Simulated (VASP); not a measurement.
# Mg (a cell with a defect) in VASP: single point with PBE

Aim: the single point of Mg (a cell with a defect) with PBE.

Everything below comes from runs of VASP 6.6.1. Logs are shortened: lines on timing, memory, paths and dates and some standing lists are left out, and cuts for length are marked.

## Step 1: The cell of the first run

The cell holds a defect, 35 atoms: a = 9.553 Å, b = 9.553 Å, c = 10.439 Å, α = 90.00°, β = 90.00°, γ = 120.00°.

## Step 2: Single point, PBE

The input, INCAR:

```
SYSTEM = Mg
ALGO = Normal
EDIFF = 1E-7
ENCUT = 520
GGA = PE
ISIF = 2
ISMEAR = 1
LASPH = .True.
LCHARG = .False.
LREAL = Auto
LWAVE = .False.
NBANDS = 58
NELM = 60
PREC = Accurate
SIGMA = 0.1
```

The input, KPOINTS:

```
k-points
0
Gamma
  3 3 3
  0 0 0
```

The input, POSCAR:

```
Mg
1.0
    9.5529460822      0.0000000000      0.0000000000
   -4.7764730411      8.2730939881      0.0000000000
    0.0000000000      0.0000000000     10.4389381200
Mg
35
Direct
    0.1123369900      0.2209963434      0.1254290538
    0.5540067314      0.4430476333      0.3750000000
    0.1123369900      0.2209963434      0.6245709462
    0.2222222222      0.1111111111      0.8750000000
    0.1115806962      0.5557903481      0.1243158438
    0.2223742353      0.4430476333      0.3750000000
    0.1115806962      0.5557903481      0.6256841562
    0.2220619145      0.4452697230      0.8750000000
    0.1123369900      0.8913406466      0.1254290538
    0.2223742353      0.7793266020      0.3750000000
    0.1123369900      0.8913406466      0.6245709462
    0.2220619145      0.7767921916      0.8750000000
    0.4419926868      0.2209963434      0.1254290538
    0.5540067314      0.1109590980      0.3750000000
    0.4419926868      0.2209963434      0.6245709462
    0.5565411418      0.1112714188      0.8750000000
    0.4438320169      0.5543307004      0.1244472306
    0.4438320169      0.5543307004      0.6255527694
    0.5565411418      0.4452697230      0.8750000000
    0.4438320169      0.8895013164      0.1244472306
    0.5555555556      0.7777777778      0.3750000000
    0.4438320169      0.8895013164      0.6255527694
    0.5555555556      0.7777777778      0.8750000000
    0.7775429852      0.2217526371      0.1243158438
    0.8902857000      0.1109590980      0.3750000000
    0.7775429852      0.2217526371      0.6256841562
    0.8880636104      0.1112714188      0.8750000000
    0.7775429852      0.5557903481      0.1243158438
    0.8888888889      0.4444444444      0.3750000000
    0.7775429852      0.5557903481      0.6256841562
    0.8888888889      0.4444444444      0.8750000000
    0.7790026329      0.8895013164      0.1244472306
    0.8902857000      0.7793266020      0.3750000000
    0.7790026329      0.8895013164      0.6255527694
    0.8880636104      0.7767921916      0.8750000000
```

Potentials or basis: VASP PAW PBE potentials, release 64 (Mg).

Command:

```console
> cat potpaw_PBE.64/Mg/POTCAR > POTCAR
> mpirun -np 1 vasp_std > vasp.out
```

OUTCAR:

```text
SYSTEM = Mg
   EDIFF = 1E-7
   ENCUT = 520
   GGA = PE
   ISIF = 2
   ISMEAR = 1
   LASPH = .True.
   LREAL = Auto
   NELM = 60
   PREC = Accurate

 ion  position               nearest neighbor table
   1  0.112  0.221  0.125-   9 3.15  13 3.15  17 3.18  32 3.18   4 3.18   6 3.19  25 3.19   5 3.20
                            24 3.20  27 3.21   8 3.21
   2  0.554  0.443  0.375-   6 3.17  14 3.17  13 3.19  15 3.19  21 3.19  29 3.19  17 3.19  18 3.19
                            28 3.20  30 3.20  33 3.21
   3  0.112  0.221  0.625-  11 3.15  15 3.15  18 3.18  34 3.18   4 3.18   6 3.19  25 3.19   7 3.20
                            26 3.20  27 3.21   8 3.21
   4  0.222  0.111  0.875-   9 3.18  11 3.18   1 3.18   3 3.18  13 3.18  15 3.18  35 3.19  12 3.19
                            27 3.19  19 3.19   8 3.19  16 3.19
   5  0.112  0.556  0.124-   8 3.18  12 3.18  20 3.18  17 3.18  31 3.19  24 3.19  28 3.19  29 3.20
                             9 3.20   1 3.20  10 3.20   6 3.20
   6  0.222  0.443  0.375-   2 3.17  25 3.17   3 3.19   1 3.19  21 3.19  29 3.19  18 3.19  17 3.19
                             7 3.20   5 3.20  10 3.21
   7  0.112  0.556  0.626-   8 3.18  12 3.18  22 3.18  18 3.18  31 3.19  26 3.19  30 3.19  29 3.20
                            11 3.20   3 3.20  10 3.20   6 3.20
   8  0.222  0.445  0.875-  12 3.17  31 3.18   5 3.18   7 3.18  23 3.18  17 3.19  18 3.19  27 3.19
                             4 3.19  19 3.20   1 3.21   3 3.21
   9  0.112  0.891  0.125-  13 3.15   1 3.15  20 3.18  32 3.18   4 3.18  10 3.19  33 3.19   5 3.20
[... 39 lines left out ...]
  29  0.889  0.444  0.375-  14 3.19  25 3.19   2 3.19   6 3.19  10 3.19  33 3.19  26 3.20  24 3.20
                             5 3.20   7 3.20  30 3.20  28 3.20
  30  0.778  0.556  0.626-  19 3.18  35 3.18  34 3.18  18 3.18  31 3.19  26 3.19   7 3.19  29 3.20
                            15 3.20  11 3.20   2 3.20  33 3.20
  31  0.889  0.444  0.875-   8 3.18  16 3.18  27 3.18  12 3.18  19 3.18  35 3.18  24 3.19  26 3.19
                             5 3.19   7 3.19  30 3.19  28 3.19
  32  0.779  0.890  0.124-   9 3.18   1 3.18  28 3.18  24 3.18  35 3.19  27 3.19  33 3.19  25 3.19
                            23 3.19  17 3.20  20 3.20  21 3.20
  33  0.890  0.779  0.375-  25 3.17  10 3.17  11 3.19   9 3.19  21 3.19  29 3.19  32 3.19  34 3.19
                            28 3.20  30 3.20   2 3.21
  34  0.779  0.890  0.626-  11 3.18   3 3.18  30 3.18  26 3.18  35 3.19  27 3.19  33 3.19  25 3.19
                            23 3.19  18 3.20  22 3.20  21 3.20
  35  0.888  0.777  0.875-  19 3.17  31 3.18  30 3.18  28 3.18  23 3.18  32 3.19  34 3.19  12 3.19
                             4 3.19  27 3.20  11 3.21   9 3.21

  LATTYP: Found a hexagonal cell.
 ALAT       =     9.5529460822
 C/A-ratio  =     1.0927454243

  Lattice vectors:

 A1 = (   9.5529460822,   0.0000000000,   0.0000000000)
 A2 = (  -4.7764730411,   8.2730939881,   0.0000000000)
 A3 = (   0.0000000000,   0.0000000000,  10.4389381200)

Analysis of symmetry for initial positions (statically):
=====================================================================
 Subroutine PRICEL returns:
 Original cell was already a primitive cell.

 Routine SETGRP: Setting up the symmetry group for a
 hexagonal supercell.

 Subroutine GETGRP returns: Found 12 space group operations
 (whereof  2 operations were pure point group operations)
 out of a pool of 24 trial point group operations.

The static configuration has the point symmetry C_1h.
 The point group associated with its full space group is D_3h.

Analysis of symmetry for dynamics (positions and initial velocities):
=====================================================================
 Subroutine PRICEL returns:
 Original cell was already a primitive cell.

 Routine SETGRP: Setting up the symmetry group for a
 hexagonal supercell.

 Subroutine GETGRP returns: Found 12 space group operations
 (whereof  2 operations were pure point group operations)
 out of a pool of 24 trial point group operations.

The dynamic configuration has the point symmetry C_1h.
 The point group associated with its full space group is D_3h.

 Subroutine INISYM returns: Found 12 space group operations
 (whereof  2 operations are pure point group operations),
 and found     1 'primitive' translations

----------------------------------------------------------------------------------------

                                     Primitive cell

  volume of cell :     825.0146

  direct lattice vectors                    reciprocal lattice vectors
     9.552946082  0.000000000  0.000000000     0.104679749  0.060436881  0.000000000
    -4.776473041  8.273093988  0.000000000     0.000000000  0.120873763  0.000000000
     0.000000000  0.000000000 10.438938120     0.000000000  0.000000000  0.095795184

  length of vectors
     9.552946082  9.552946082 10.438938120     0.120873763  0.120873763  0.095795184

  position of ions in fractional coordinates (direct lattice)
     0.112336990  0.220996343  0.125429054
     0.554006731  0.443047633  0.375000000
     0.112336990  0.220996343  0.624570946
     0.222222222  0.111111111  0.875000000
     0.111580696  0.555790348  0.124315844
     0.222374235  0.443047633  0.375000000
[... 27 lines left out ...]
     0.779002633  0.889501316  0.625552769
     0.888063610  0.776792192  0.875000000

  ion indices of the primitive-cell ions
   primitive index   ion index
                 1           1
                 2           2
                 3           3
                 4           4
                 5           5
                 6           6
[... 27 lines left out ...]
                34          34
                35          35

----------------------------------------------------------------------------------------

 KPOINTS: k-points

Automatic generation of k-mesh.
 Grid dimensions read from file:
 generate k-points for:    3    3    3

 Generating k-lattice:

  Cartesian coordinates                     Fractional coordinates (reciprocal lattice)
     0.034893250  0.020145627  0.000000000     0.333333333 -0.000000000  0.000000000
     0.000000000  0.040291254  0.000000000     0.000000000  0.333333333  0.000000000
     0.000000000  0.000000000  0.031931728     0.000000000  0.000000000  0.333333333

  Length of vectors
     0.040291254  0.040291254  0.031931728

  Shift w.r.t. Gamma in fractional coordinates (k-lattice)
     0.000000000  0.000000000  0.000000000

 Subroutine IBZKPT returns following result:
 ===========================================

 Found      6 irreducible k-points:

 Following reciprocal coordinates:
            Coordinates               Weight
  0.000000  0.000000  0.000000      1.000000
  0.333333  0.000000  0.000000      6.000000
  0.333333  0.333333  0.000000      2.000000
  0.000000  0.000000  0.333333      2.000000
  0.333333  0.000000  0.333333     12.000000
  0.333333  0.333333  0.333333      4.000000
   k-points           NKPTS =      6   k-points in BZ     NKDIM =      6   number of bands    NBANDS=     58
   number of dos      NEDOS =    301   number of ions     NIONS =     35
   total plane-waves  NPLWV = 414720
   dimension x,y,z NGX =    72 NGY =   72 NGZ =   80
   dimension x,y,z NGXF=   144 NGYF=  144 NGZF=  160
   ions per type =              35
   NGX,Y,Z   is equivalent  to a cutoff of  12.53, 12.53, 12.74 a.u.
   NGXF,Y,Z  is equivalent  to a cutoff of  25.06, 25.06, 25.48 a.u.
 SYSTEM =  Mg
   PREC   = accura    normal or accurate (medium, high low for compatibility)
   ISTART =      0    job   : 0-new  1-cont  2-samecut
   ICHARG =      2    charge: 1-file 2-atom 10-const
   ISPIN  =      1    spin polarized calculation?
   LNONCOLLINEAR =      F non collinear calculations
   LSORBIT =      F    spin-orbit coupling
   LASPH  =      T    aspherical Exc in radial PAW
   ENCUT  =  520.0 eV  38.22 Ry    6.18 a.u.  17.76 17.76 19.41*2*pi/ulx,y,z
   NELM   =     60;   NELMIN=  2; NELMDL= -5     # of ELM steps
   EDIFF  = 0.1E-06   stopping-criterion for ELM
   LREAL  =      T    real-space projection
   EDIFFG = 0.1E-05   stopping-criterion for IOM
   NSW    =      0    number of steps for IOM
   IBRION =     -1    ionic relax: 0-MD 1-quasi-New 2-CG
   NFREE  =      0    steps in history (QN), initial steepest desc. (CG)
   ISIF   =      2    stress and relaxation
   ISYM   =      2    0-nonsym 1-usesym 2-fastsym
   POTIM  = 0.5000    time-step for ionic-motion
   TEBEG  =    0.0;   TEEND  =   0.0 temperature during run
   PSTRESS=    0.0 pullay stress
   NELECT =      70.0000    total number of electrons
   NUPDOWN=      -1.0000    fix difference up-down
   EMIN   =  10.00;   EMAX   =-10.00  energy-range for DOS
   EFERMI =   0.00;   METHOD = LEGACY
   ISMEAR =     1;   SIGMA  =   0.10  broadening in eV -4-tet -1-fermi 0-gaus
   EFERMI_NEDOS =   21; number of points for ismear=-14 and -15
   IALGO  =     38    algorithm
   IMIX   =      4    mixing-type and parameters
     AMIX     =   0.40;   BMIX     =  1.00
     AMIX_MAG =   1.60;   BMIX_MAG =  1.00
  volume/ion in A,a.u.               =      23.57       159.07
  Fermi-wavevector in a.u.,A,eV,Ry     =   0.719372  1.359416  7.040965  0.517496
  Thomas-Fermi vector in A             =   1.808551
   LORBIT       =      0    0 simple, 1 ext, 2 COOP (PROOUT), +10 PAW based schemes
   GGA     = PE    functional components
   LHFCALC =     F    Hartree Fock is set to
   AEXX    =    0.0000 exact exchange contribution
   IVDW    =     0    specifies the selected vdW correction
   LEPSILON=     F    determine dielectric tensor
   LRPA    =     F    only Hartree local field effects (RPA)
 non-spin polarized calculation
 Methfessel and Paxton  Order N= 1 SIGMA  =   0.10
  energy-cutoff  :      520.00
  volume of cell :      825.01
 maximum number of plane-waves:     22254
 NGX is ok and might be reduce to    72
   NGX = 35   NGY = 35   NGZ = 39

 number of electron      70.0000000 magnetization

 Free energy of the ion-electron system (eV)
  ---------------------------------------------------
  ext. energy  EPLUGINS =         0.00000000
  ---------------------------------------------------
  free energy    TOTEN  =       -51.57221387 eV

  energy without entropy =      -51.58410099  energy(sigma->0) =      -51.57617624

 E-fermi :   2.3942     XC(G=0):  -8.3897

 val. band max:        2.3899271824   @ k =   0.3333   0.3333   0.0000
 cond. band min:       2.4016073881   @ k =   0.3333   0.0000   0.3333
 fundamental gap:      0.0116802057
 Fermi energy:         2.3941717449

 k-point     1 :       0.0000    0.0000    0.0000
  band No.  band energies     occupation
      1      -4.3723      2.00000
      2      -3.0370      2.00000
      3      -2.9714      2.00000
      4      -2.2676      2.00000
      5      -2.2630      2.00000
      6      -2.2630      2.00000
[... 289 lines left out ...]
     46       4.2137     -0.00000
     47       4.2220     -0.00000
 [bands above 47 left out]

------------------------ aborting loop because EDIFF is reached ----------------------------------------

  FORCE on cell =-STRESS in cart. coord.  units (eV):
  Direction    XX          YY          ZZ          XY          YZ          ZX
  --------------------------------------------------------------------------------------
  -------------------------------------------------------------------------------------
  Total        0.1433347      0.1433347     -4.1539165      0.0000000      0.0000000      0.0000000
  in kB        0.2783558      0.2783558     -8.0669011      0.0000000      0.0000000      0.0000000
  external PRESSURE =      -2.5033965 kB  Pullay stress =       0.0000000 kB

 VOLUME and BASIS-vectors are now :
 -----------------------------------------------------------------------------
  energy-cutoff  :      520.00
  volume of cell :      825.01
      direct lattice vectors                 reciprocal lattice vectors
     9.552946082  0.000000000  0.000000000     0.104679749  0.060436881  0.000000000
    -4.776473041  8.273093988  0.000000000     0.000000000  0.120873763  0.000000000
     0.000000000  0.000000000 10.438938120     0.000000000  0.000000000  0.095795184

 POSITION                                       TOTAL-FORCE (eV/Angst)
 -----------------------------------------------------------------------------------
      0.01757      1.82832      1.30935         0.008553     -0.004938     -0.000557
      3.17619      3.66537      3.91460         0.002042      0.000154      0.000000
      0.01757      1.82832      6.51986         0.008553     -0.004938      0.000557
      1.59216      0.91923      9.13407        -0.000000     -0.000000      0.000000
     -1.58879      4.59811      1.29773         0.000003      0.000002     -0.003150
      0.00812      3.66537      3.91460        -0.002042      0.000154      0.000000
[... 27 lines left out ...]
      3.19309      7.35893      6.53011         0.002165      0.001250      0.000875
      4.77330      6.42647      9.13407         0.000069     -0.008420      0.000000
 -----------------------------------------------------------------------------------
    total drift:                               -0.000000      0.000000      0.000000

  FREE ENERGIE OF THE ION-ELECTRON SYSTEM (eV)
  ---------------------------------------------------
  free  energy   TOTEN  =       -51.5722138651 eV

  energy  without entropy=      -51.5841009859  energy(sigma->0) =      -51.57617624
```

Run time: 7.5 min. Hardware: 1 thread of Intel Xeon Platinum 8488C (Sapphire Rapids), shared host; peak memory 0.83 GiB.

Results:

| Item | Value |
| --- | --- |
| Free energy | -51.5722 eV |
| Pressure | -0.3 GPa |
| Largest force | 0.010 eV/Å |
| Band gap on the k mesh | zero (bands 35 and 36 overlap by 0.77 eV) |

Forces on the atoms (eV/Å):
```
Mg   0.009 -0.005 -0.001
Mg   0.002  0.000  0.000
Mg   0.009 -0.005  0.001
Mg   0.000  0.000  0.000
Mg   0.000  0.000 -0.003
Mg  -0.002  0.000  0.000
Mg   0.000  0.000  0.003
Mg  -0.007  0.004  0.000
Mg   0.000  0.010 -0.001
Mg  -0.001 -0.002  0.000
Mg   0.000  0.010  0.001
Mg   0.000 -0.008  0.000
Mg  -0.009 -0.005 -0.001
Mg   0.001  0.002  0.000
Mg  -0.009 -0.005  0.001
Mg   0.007  0.004  0.000
Mg   0.000 -0.003 -0.001
Mg   0.000 -0.003  0.001
Mg   0.007  0.004  0.000
Mg  -0.002  0.001 -0.001
Mg   0.000  0.000  0.000
Mg  -0.002  0.001  0.001
Mg   0.000  0.000  0.000
Mg   0.000  0.000 -0.003
Mg  -0.001  0.002  0.000
Mg   0.000  0.000  0.003
Mg  -0.007  0.004  0.000
Mg   0.000  0.000 -0.003
Mg   0.000  0.000  0.000
Mg   0.000  0.000  0.003
Mg   0.000  0.000  0.000
Mg   0.002  0.001 -0.001
Mg   0.001 -0.002  0.000
Mg   0.002  0.001  0.001
Mg   0.000 -0.008  0.000
```

Stress tensor (GPa, compression positive):
```
 0.03  0.00  0.00
 0.00  0.03  0.00
 0.00  0.00 -0.81
```

Levels at points of the mesh, in eV from the Fermi level:
| k point | band 31 | band 32 | band 33 | band 34 | band 35 | band 36 | band 37 | band 38 |
| --- | --- | --- | --- | --- | --- | --- | --- | --- |
| (0.00, 0.00, 0.00) | 0.33 | 0.38 | 0.38 | 0.38 | 0.43 | 0.43 | 0.45 | 0.45 |
